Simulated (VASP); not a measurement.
# Gap, carriers and strain in CdCl2, part 9 of 11

Wanted: where the band edges of CdCl2 lie, how heavy the carriers are and how strain moves the gap. The start is a computed cell from the Materials Project.

VASP 6.6.1, plane waves and PAW; the level of theory is named at each step.

So far, least gap on mesh and path (eV): step 3 (bands on a dense mesh, LDA) 3.40; step 5 (bands with spin-orbit coupling, LDA, spin-orbit coupling) 3.40; step 8 (bands on the mesh of the strain series, LDA) 3.40; step 10 (bands of the strained cell, strain hydrostatic -0.5 %, LDA) 3.42; step 16 (bands of the strained cell, strain along x 0.5 %, LDA) 3.39.

## Step 20: Bands of the strained cell

Level of this step: LDA; plane waves and PAW (Cd, Cl) (VASP).

INCAR

```
SYSTEM = CdCl2
PREC = Accurate
ENCUT = 400
EDIFF = 1E-06
NELM = 100
ISMEAR = 0
SIGMA = 0.02
LREAL = .FALSE.
ALGO = Normal
GGA = CA
NBANDS = 26
LORBIT = 11
LWAVE = .FALSE.
LCHARG = .FALSE.
KPAR = 4
ISIF = 2
```

POSCAR

```
CdCl2
1.0
    3.8576180000      0.0000000000      0.0000000000
    1.9161800000      3.3651168750      0.0000000000
    0.6446740000      0.4734514800      6.1654530000
Cd Cl
1 2
Direct
    0.5000000000      0.5000000000      0.0000000000
    0.8118926155      0.8022137897      0.2232243885
    0.1881073845      0.1977862103      0.7767756115
```

KPOINTS

```
Automatic mesh
0
Gamma
8 8 6
0 0 0
```

KPOINTS_OPT

```
Line mode
16
Line-mode
Reciprocal
  0.00000000   0.00000000   0.50000000 X
  0.00000000   0.00000000   0.00000000 GAMMA

  0.00000000   0.00000000   0.00000000 GAMMA
  0.50000000   0.00000000   0.00000000 Y

  0.50000000   0.00000000   0.50000000 L
  0.00000000   0.00000000   0.00000000 GAMMA

  0.00000000   0.00000000   0.00000000 GAMMA
  0.00000000   0.50000000   0.00000000 Z

  0.00000000   0.50000000   0.50000000 N
  0.00000000   0.00000000   0.00000000 GAMMA

  0.00000000   0.00000000   0.00000000 GAMMA
  0.50000000   0.50000000   0.00000000 M

  0.50000000   0.50000000   0.50000000 R
  0.00000000   0.00000000   0.00000000 GAMMA
```

Potentials, in the order of the species: Cd and Cl (LDA family, release 64).

Run with:

```sh
> mpirun -np 4 vasp_std
```

The program printed:

```text
[... set-up lines as in an earlier step ...]
 entering main loop
       N       E                     dE             d eps       ncg     rms          rms(c)
DAV:   1     0.155192506032E+03    0.15519E+03   -0.10466E+04 10216   0.726E+02
DAV:   2    -0.821981865847E+00   -0.15601E+03   -0.14880E+03 12412   0.214E+02
DAV:   3    -0.970962710432E+01   -0.88876E+01   -0.88476E+01 12634   0.523E+01
DAV:   4    -0.978727643290E+01   -0.77649E-01   -0.77627E-01 12674   0.499E+00
[...]
DAV:  11    -0.918863183409E+01    0.33785E-05   -0.10952E-04 12508   0.970E-02    0.290E-02
DAV:  12    -0.918863224085E+01   -0.40676E-06   -0.12995E-05 12112   0.241E-02    0.776E-03
DAV:  13    -0.918863245737E+01   -0.21652E-06   -0.16577E-06 11758   0.118E-02
   1 F= -.91886325E+01 E0= -.91886325E+01  d E =-.584237E-35
 Start KPOINTS_OPT (optional k-point list driver)
k-point batch [1-112\112]
       N       E                     dE             ncg
DAV:   1     0.422251676217E+04   -0.36669E+05     5872
DAV:   2    -0.133606698721E+05   -0.17583E+05     7006
DAV:   3    -0.143733545482E+05   -0.10127E+04     7072
DAV:   4    -0.143824048240E+05   -0.90503E+01     7156
DAV:   5    -0.143825411074E+05   -0.13628E+00     7300
DAV:   6    -0.143825438956E+05   -0.27882E-02     7120
DAV:   7    -0.143825439605E+05   -0.64956E-04     7252
DAV:   8    -0.143825439619E+05   -0.13653E-05     5384
DAV:   9    -0.143825439621E+05   -0.20982E-06     4396
```

Wall time 35 s (4 MPI ranks of Intel Xeon 6975P-C (Granite Rapids), shared host); peak memory 1.8 GiB.

Parts of OUTCAR (step 20):

```text
  Total       -1.1314485     -1.2427264     -0.5396826      0.0258377     -0.0013939      0.0027081
  in kB      -22.6496254    -24.8772142    -10.8035041      0.5172259     -0.0279037      0.0542111
  external PRESSURE =     -19.4434479 kB  Pullay stress =       0.0000000 kB

 POSITION                                       TOTAL-FORCE (eV/Angst)
 -----------------------------------------------------------------------------------
      2.88690      1.68256      0.00000        -0.000000      0.000000      0.000000
      4.81306      2.80523      1.37628        -0.001563      0.001795     -0.000003
      1.60541      1.03334      4.78917         0.001563     -0.001795      0.000003
 -----------------------------------------------------------------------------------
    total drift:                                0.000000      0.000000      0.000000

  FREE ENERGIE OF THE ION-ELECTRON SYSTEM (eV)
  ---------------------------------------------------
  free  energy   TOTEN  =        -9.1886324574 eV

  energy  without entropy=       -9.1886324574  energy(sigma->0) =       -9.18863246

[... 2 parts as in an earlier step ...]

[... 1 further part left out ...]
[key lines of the parts left out:]
E-fermi :  -0.8806
```

The electronic bands at the labelled points (eV, zero at the valence-band top; v1 is the highest filled band, c1 the lowest empty one):

```
          point     v4     v3     v2     v1    c1    c2    c3    c4
              X  -0.75  -0.68  -0.09  -0.05  4.25  5.79  8.87  8.92
0.53 of the way  -0.69  -0.59  -0.10  -0.08  3.77  5.90  8.86  8.95
              Γ  -0.67  -0.25  -0.14  -0.07  3.39  5.94  8.87  9.00
0.47 of the way  -1.13  -1.00  -0.21  -0.08  4.68  6.91  7.97  9.58
              Y  -1.66  -1.46  -0.30  -0.07  4.82  6.99  9.04  9.67
      jump to L  -1.63  -1.07  -0.18  -0.07  4.58  6.66  9.41  9.41
0.47 of the way  -1.23  -1.09  -0.18  -0.09  4.91  6.55  8.45  9.62
              Γ  -0.67  -0.25  -0.14  -0.07  3.39  5.94  8.87  9.00
0.53 of the way  -1.22  -1.16  -0.23  -0.06  4.84  6.93  8.22  9.69
              Z  -1.64  -1.44  -0.35  -0.05  4.85  7.07  9.08  9.69
      jump to N  -1.60  -1.11  -0.15  -0.05  4.59  6.65  9.38  9.44
0.47 of the way  -1.21  -1.09  -0.15  -0.08  4.90  6.57  8.40  9.66
              Γ  -0.67  -0.25  -0.14  -0.07  3.39  5.94  8.87  9.00
0.53 of the way  -1.26  -1.08  -0.11  -0.07  4.78  6.67  8.28  9.58
              M  -1.71  -1.43  -0.05  -0.02  4.64  6.67  8.64  9.53
      jump to R  -1.62  -1.09  -0.39  -0.18  4.72  7.03  8.99  9.81
0.47 of the way  -1.20  -1.07  -0.35  -0.16  4.73  7.13  8.22  9.44
              Γ  -0.67  -0.25  -0.14  -0.07  3.39  5.94  8.87  9.00
```

Of the projections kept (Cd, Cl), the largest for each band there; the rest of the weight can lie on other orbitals:

```
point       v4       v3       v2       v1       c1       c2       c3       c4
    X  Cl 0.97  Cl 0.97  Cl 0.85  Cl 0.85  Cl 0.53  Cd 0.57  Cd 0.93  Cd 0.93
    Γ  Cl 0.97  Cl 0.99  Cl 0.85  Cl 0.85  Cd 0.52  Cd 0.70  Cd 0.91  Cd 0.92
    Y  Cl 0.93  Cl 0.95  Cl 0.88  Cl 0.87  Cd 0.63  Cd 0.58  Cd 0.54  Cd 0.68
    L  Cl 0.93  Cl 0.95  Cl 0.88  Cl 0.88  Cd 0.64  Cd 0.53  Cd 0.83  Cd 0.77
    Γ  Cl 0.97  Cl 0.99  Cl 0.85  Cl 0.85  Cd 0.52  Cd 0.70  Cd 0.91  Cd 0.92
    Z  Cl 0.93  Cl 0.95  Cl 0.88  Cl 0.87  Cd 0.62  Cd 0.57  Cd 0.54  Cd 0.67
```

Between step 8 and this run (strain along y 0.5 %) the value for the least gap on mesh and path moves from 3.40 eV to 3.39 eV.

## Step 21: Strained cell, atoms relaxed

INCAR: that of step 20 with these lines changed.

```diff
@@ -10,3 +10,3 @@
 GGA = CA
-NBANDS = 26
+NBANDS = 19
 LORBIT = 11
@@ -15,2 +15,5 @@
 KPAR = 4
+IBRION = 2
+NSW = 30
 ISIF = 2
+EDIFFG = -0.003
```

POSCAR

```
CdCl2
1.0
    3.8576180000      0.0000000000      0.0000000000
    1.9161800000      3.3483750000      0.0000000000
    0.6446740000      0.4710960000      6.1346257350
Cd Cl
1 2
Direct
    0.5000000000      0.5000000000      0.0000000000
    0.8119801272      0.8019492621      0.2241240807
    0.1880198728      0.1980507379      0.7758759193
```

KPOINTS is that of step 20.

Run with:

```sh
> mpirun -np 4 vasp_std
```

The program printed:

```text
[... set-up lines as in an earlier step ...]
 entering main loop
       N       E                     dE             d eps       ncg     rms          rms(c)
DAV:   1     0.156147401159E+03    0.15615E+03   -0.11014E+04  7480   0.999E+02
DAV:   2    -0.397425613979E+00   -0.15654E+03   -0.15204E+03  9113   0.267E+02
DAV:   3    -0.969207506353E+01   -0.92946E+01   -0.92659E+01  8739   0.668E+01
DAV:   4    -0.978928876431E+01   -0.97214E-01   -0.97180E-01  9690   0.716E+00
[...]
DAV:  11    -0.919540735307E+01    0.15235E-04   -0.11443E-04  8328   0.137E-01    0.239E-02
DAV:  12    -0.919541175116E+01   -0.43981E-05   -0.16082E-05  8119   0.309E-02    0.537E-03
DAV:  13    -0.919541173647E+01    0.14686E-07   -0.13627E-06  5846   0.157E-02
   1 F= -.91954117E+01 E0= -.91954117E+01  d E =-.919541E+01
[...]
2 F= -.91955442E+01 E0= -.91955442E+01  d E =-.132443E-03
[...]
3 F= -.91956761E+01 E0= -.91956761E+01  d E =-.264349E-03
[...]
4 F= -.91956780E+01 E0= -.91956780E+01  d E =-.266291E-03
[...]
reached required accuracy - stopping structural energy minimisation
```

Run time: 36 s. Hardware: 4 MPI ranks; peak memory 1.2 GiB.

OUTCAR, selected parts (step 21):

```text
  Total       -1.0940145     -1.1266046     -0.5427506      0.0249854     -0.0039352      0.0030953
  in kB      -22.1203639    -22.7793174    -10.9741146      0.5051899     -0.0795674      0.0625851
  external PRESSURE =     -18.6245986 kB  Pullay stress =       0.0000000 kB

 POSITION                                       TOTAL-FORCE (eV/Angst)
 -----------------------------------------------------------------------------------
      2.88690      1.67419      0.00000        -0.000000     -0.000000      0.000000
      4.81315      2.79127      1.38149        -0.001209      0.001847      0.000200
      1.60532      1.02821      4.75313         0.001209     -0.001847     -0.000200
 -----------------------------------------------------------------------------------
    total drift:                                0.000000     -0.000000     -0.000000

  FREE ENERGIE OF THE ION-ELECTRON SYSTEM (eV)
  ---------------------------------------------------
  free  energy   TOTEN  =        -9.1956780276 eV

  energy  without entropy=       -9.1956780276  energy(sigma->0) =       -9.19567803

[... 2 parts as in an earlier step ...]

[... 2 further parts left out ...]
[key lines of the parts left out:]
E-fermi :  -0.8293
```

## Step 22: Bands of the strained cell

INCAR: that of step 21 with these lines changed.

```diff
@@ -10,3 +10,3 @@
 GGA = CA
-NBANDS = 19
+NBANDS = 26
 LORBIT = 11
@@ -15,5 +15,2 @@
 KPAR = 4
-IBRION = 2
-NSW = 30
 ISIF = 2
-EDIFFG = -0.003
```

POSCAR

```
CdCl2
1.0
    3.8576180000      0.0000000000      0.0000000000
    1.9161800000      3.3483750000      0.0000000000
    0.6446740000      0.4710960000      6.1346257350
Cd Cl
1 2
Direct
    0.5000000000      0.5000000000      0.0000000000
    0.8117241759      0.8019340621      0.2251962332
    0.1882758241      0.1980659379      0.7748037668
```

KPOINTS is that of step 21.

KPOINTS_OPT is that of step 20.

Run with:

```sh
> mpirun -np 4 vasp_std
```

The program printed:

```text
[... set-up lines as in an earlier step ...]
 entering main loop
       N       E                     dE             d eps       ncg     rms          rms(c)
DAV:   1     0.155985850125E+03    0.15599E+03   -0.10502E+04 10224   0.729E+02
DAV:   2    -0.889108842501E+00   -0.15687E+03   -0.14967E+03 12390   0.214E+02
DAV:   3    -0.971518725093E+01   -0.88261E+01   -0.87875E+01 12486   0.524E+01
DAV:   4    -0.979173634260E+01   -0.76549E-01   -0.76527E-01 12634   0.496E+00
[...]
DAV:  11    -0.919567752818E+01    0.43032E-05   -0.10992E-04 12572   0.978E-02    0.290E-02
DAV:  12    -0.919567779619E+01   -0.26800E-06   -0.12914E-05 12106   0.240E-02    0.796E-03
DAV:  13    -0.919567797497E+01   -0.17879E-06   -0.16169E-06 11468   0.117E-02
   1 F= -.91956780E+01 E0= -.91956780E+01  d E =-.150142E-29
 Start KPOINTS_OPT (optional k-point list driver)
k-point batch [1-112\112]
       N       E                     dE             ncg
DAV:   1     0.522932369370E+04   -0.36062E+05     5864
DAV:   2    -0.123617409845E+05   -0.17591E+05     6968
DAV:   3    -0.133730432813E+05   -0.10113E+04     7098
DAV:   4    -0.133820226089E+05   -0.89793E+01     7074
DAV:   5    -0.133821574620E+05   -0.13485E+00     7304
DAV:   6    -0.133821601926E+05   -0.27305E-02     7126
DAV:   7    -0.133821602555E+05   -0.62962E-04     7176
DAV:   8    -0.133821602568E+05   -0.13112E-05     5410
DAV:   9    -0.133821602570E+05   -0.19961E-06     4424
```

Elapsed: 33 s, on 4 MPI ranks; peak memory 1.8 GiB.

Parts of OUTCAR (step 22):

```text
  Total       -1.0883263     -1.1208502     -0.5372441      0.0249779     -0.0039719      0.0030997
  in kB      -22.0053520    -22.6629683    -10.8627776      0.5050401     -0.0803097      0.0626752
  external PRESSURE =     -18.5103660 kB  Pullay stress =       0.0000000 kB

 POSITION                                       TOTAL-FORCE (eV/Angst)
 -----------------------------------------------------------------------------------
      2.88690      1.67419      0.00000         0.000000     -0.000000      0.000000
      4.81315      2.79127      1.38149        -0.001211      0.001851      0.000295
      1.60532      1.02821      4.75313         0.001211     -0.001851     -0.000295
 -----------------------------------------------------------------------------------
    total drift:                                0.000000      0.000000     -0.000000

  FREE ENERGIE OF THE ION-ELECTRON SYSTEM (eV)
  ---------------------------------------------------
  free  energy   TOTEN  =        -9.1956779750 eV

  energy  without entropy=       -9.1956779750  energy(sigma->0) =       -9.19567797

[... 2 parts as in an earlier step ...]

[... 1 further part left out ...]
[key lines of the parts left out:]
E-fermi :  -0.8171
```

The electronic bands at the labelled points (eV, zero at the valence-band top; v1 is the highest filled band, c1 the lowest empty one):

```
          point     v4     v3     v2     v1    c1    c2    c3    c4
              X  -0.76  -0.69  -0.09  -0.04  4.28  5.80  8.90  8.92
0.53 of the way  -0.70  -0.61  -0.09  -0.08  3.78  5.90  8.91  8.95
              Γ  -0.67  -0.25  -0.14  -0.07  3.39  5.94  8.91  9.01
0.47 of the way  -1.13  -1.02  -0.21  -0.08  4.69  6.93  7.98  9.60
              Y  -1.66  -1.50  -0.32  -0.07  4.84  6.99  9.02  9.66
      jump to L  -1.63  -1.09  -0.19  -0.08  4.58  6.65  9.39  9.40
0.47 of the way  -1.23  -1.12  -0.18  -0.10  4.93  6.56  8.45  9.64
              Γ  -0.67  -0.25  -0.14  -0.07  3.39  5.94  8.91  9.01
0.47 of the way  -1.14  -1.03  -0.22  -0.07  4.70  6.96  7.97  9.61
              Z  -1.66  -1.47  -0.37  -0.07  4.85  7.04  9.05  9.65
      jump to N  -1.62  -1.12  -0.17  -0.05  4.57  6.61  9.37  9.40
0.53 of the way  -1.14  -1.00  -0.17  -0.09  4.78  6.65  8.12  9.58
              Γ  -0.67  -0.25  -0.14  -0.07  3.39  5.94  8.91  9.01
0.53 of the way  -1.26  -1.10  -0.11  -0.07  4.78  6.68  8.27  9.60
              M  -1.71  -1.47  -0.05  -0.03  4.65  6.66  8.62  9.53
      jump to R  -1.61  -1.11  -0.41  -0.19  4.73  7.04  8.96  9.80
0.47 of the way  -1.20  -1.09  -0.37  -0.17  4.73  7.15  8.24  9.43
              Γ  -0.67  -0.25  -0.14  -0.07  3.39  5.94  8.91  9.01
```

Of the projections kept (Cd, Cl), the largest for each band there; the rest of the weight can lie on other orbitals:

```
point       v4       v3       v2       v1       c1       c2       c3       c4
    X  Cl 0.97  Cl 0.97  Cl 0.85  Cl 0.85  Cl 0.53  Cd 0.57  Cd 0.93  Cd 0.93
    Γ  Cl 0.97  Cl 0.99  Cl 0.85  Cl 0.85  Cd 0.52  Cd 0.70  Cd 0.91  Cd 0.92
    Y  Cl 0.93  Cl 0.95  Cl 0.88  Cl 0.87  Cd 0.63  Cd 0.58  Cd 0.54  Cd 0.66
    L  Cl 0.93  Cl 0.95  Cl 0.88  Cl 0.88  Cd 0.64  Cd 0.53  Cd 0.77  Cd 0.83
    Γ  Cl 0.97  Cl 0.99  Cl 0.85  Cl 0.85  Cd 0.52  Cd 0.70  Cd 0.91  Cd 0.92
    Z  Cl 0.93  Cl 0.95  Cl 0.88  Cl 0.87  Cd 0.63  Cd 0.58  Cd 0.54  Cd 0.68
```

For the least gap on mesh and path, step 8 gave 3.40 eV; this run, with strain along z -0.5 %, gives 3.39 eV.

## Step 23: Strained cell, atoms relaxed

INCAR: that of step 22 with these lines changed.

```diff
@@ -10,3 +10,3 @@
 GGA = CA
-NBANDS = 26
+NBANDS = 19
 LORBIT = 11
@@ -15,2 +15,5 @@
 KPAR = 4
+IBRION = 2
+NSW = 30
 ISIF = 2
+EDIFFG = -0.003
```

POSCAR

```
CdCl2
1.0
    3.8576180000      0.0000000000      0.0000000000
    1.9161800000      3.3483750000      0.0000000000
    0.6446740000      0.4710960000      6.1962802650
Cd Cl
1 2
Direct
    0.5000000000      0.5000000000      0.0000000000
    0.8119801272      0.8019492621      0.2241240807
    0.1880198728      0.1980507379      0.7758759193
```

KPOINTS is that of step 22.

Run with:

```sh
> mpirun -np 4 vasp_std
```

The program printed:

```text
[... set-up lines as in an earlier step ...]
 entering main loop
       N       E                     dE             d eps       ncg     rms          rms(c)
DAV:   1     0.157063319676E+03    0.15706E+03   -0.10957E+04  7472   0.995E+02
DAV:   2    -0.234673048006E+00   -0.15730E+03   -0.15256E+03  9132   0.267E+02
DAV:   3    -0.968996404755E+01   -0.94553E+01   -0.94248E+01  8737   0.671E+01
DAV:   4    -0.978972126737E+01   -0.99757E-01   -0.99722E-01  9609   0.722E+00
[...]
DAV:  11    -0.919153032824E+01    0.14722E-04   -0.11188E-04  8310   0.133E-01    0.237E-02
DAV:  12    -0.919153502290E+01   -0.46947E-05   -0.16593E-05  8116   0.313E-02    0.519E-03
DAV:  13    -0.919153502223E+01    0.66939E-09   -0.13483E-06  5848   0.155E-02
   1 F= -.91915350E+01 E0= -.91915350E+01  d E =-.919154E+01
[...]
N       E                     dE             d eps       ncg     rms          rms(c)
DAV:   1    -0.919163857872E+01   -0.10356E-03   -0.15781E-02  7499   0.590E-01    0.681E-02
DAV:   2    -0.919169116457E+01   -0.52586E-04   -0.58391E-04  9008   0.146E-01    0.221E-02
DAV:   3    -0.919168951862E+01    0.16459E-05   -0.49952E-06  9559   0.160E-02    0.149E-02
DAV:   4    -0.919168891688E+01    0.60174E-06   -0.61296E-06  7680   0.134E-02
   2 F= -.91916889E+01 E0= -.91916889E+01  d E =-.153895E-03
 trial-energy change:   -0.000154  1 .order   -0.000151   -0.000178   -0.000124
 step:   3.2606(harm=  3.2606)  dis= 0.00674  next Energy=    -9.191826 (dE=-0.291E-03)
[...]
N       E                     dE             d eps       ncg     rms          rms(c)
DAV:   1    -0.919158968242E+01    0.99836E-04   -0.80843E-02  7451   0.134E+00    0.157E-01
DAV:   2    -0.919185835403E+01   -0.26867E-03   -0.29968E-03  9000   0.329E-01    0.501E-02
DAV:   3    -0.919184998581E+01    0.83682E-05   -0.25588E-05  9560   0.362E-02    0.336E-02
DAV:   4    -0.919184706806E+01    0.29177E-05   -0.31312E-05  8282   0.301E-02    0.892E-03
DAV:   5    -0.919184697826E+01    0.89797E-07   -0.49416E-06  7946   0.129E-02
   3 F= -.91918470E+01 E0= -.91918470E+01  d E =-.311956E-03
[...]
reached required accuracy - stopping structural energy minimisation
```

Elapsed: 35 s, on 4 MPI ranks; peak memory 1.2 GiB.

From OUTCAR (step 23):

```text
  Total       -1.0994277     -1.1341627     -0.5530406      0.0270870     -0.0019888      0.0023026
  in kB      -22.0086239    -22.7039583    -11.0709087      0.5422355     -0.0398130      0.0460944
  external PRESSURE =     -18.5944970 kB  Pullay stress =       0.0000000 kB

 POSITION                                       TOTAL-FORCE (eV/Angst)
 -----------------------------------------------------------------------------------
      2.88690      1.67419      0.00000        -0.000000      0.000000      0.000000
      4.81311      2.79112      1.38199        -0.001533      0.001131     -0.002101
      1.60536      1.02835      4.81429         0.001533     -0.001131      0.002101
 -----------------------------------------------------------------------------------
    total drift:                                0.000000      0.000000     -0.000000

  FREE ENERGIE OF THE ION-ELECTRON SYSTEM (eV)
  ---------------------------------------------------
  free  energy   TOTEN  =        -9.1918469783 eV

  energy  without entropy=       -9.1918469783  energy(sigma->0) =       -9.19184698

[... 2 parts as in an earlier step ...]

[... 2 further parts left out ...]
[key lines of the parts left out:]
E-fermi :  -0.9681
```

(Part 9 of 11 ends here.)

[Lines on the potential files, build, host, timing and source positions are cut from VASP's logs without a mark.]

[Logs are printed without paths, hosts, clocks, repeated set-up lines and the standing remarks that a program may print on its own settings, such as how far it seeks lower states.]

[Hosts, paths, dates, database ids (printed as entryN), source tags and the programs' standing remarks are cut or masked in the printed files.]

[In band tables of VASP the shares of atoms and orbitals are scaled to a sum of 1 inside the atoms' spheres.]
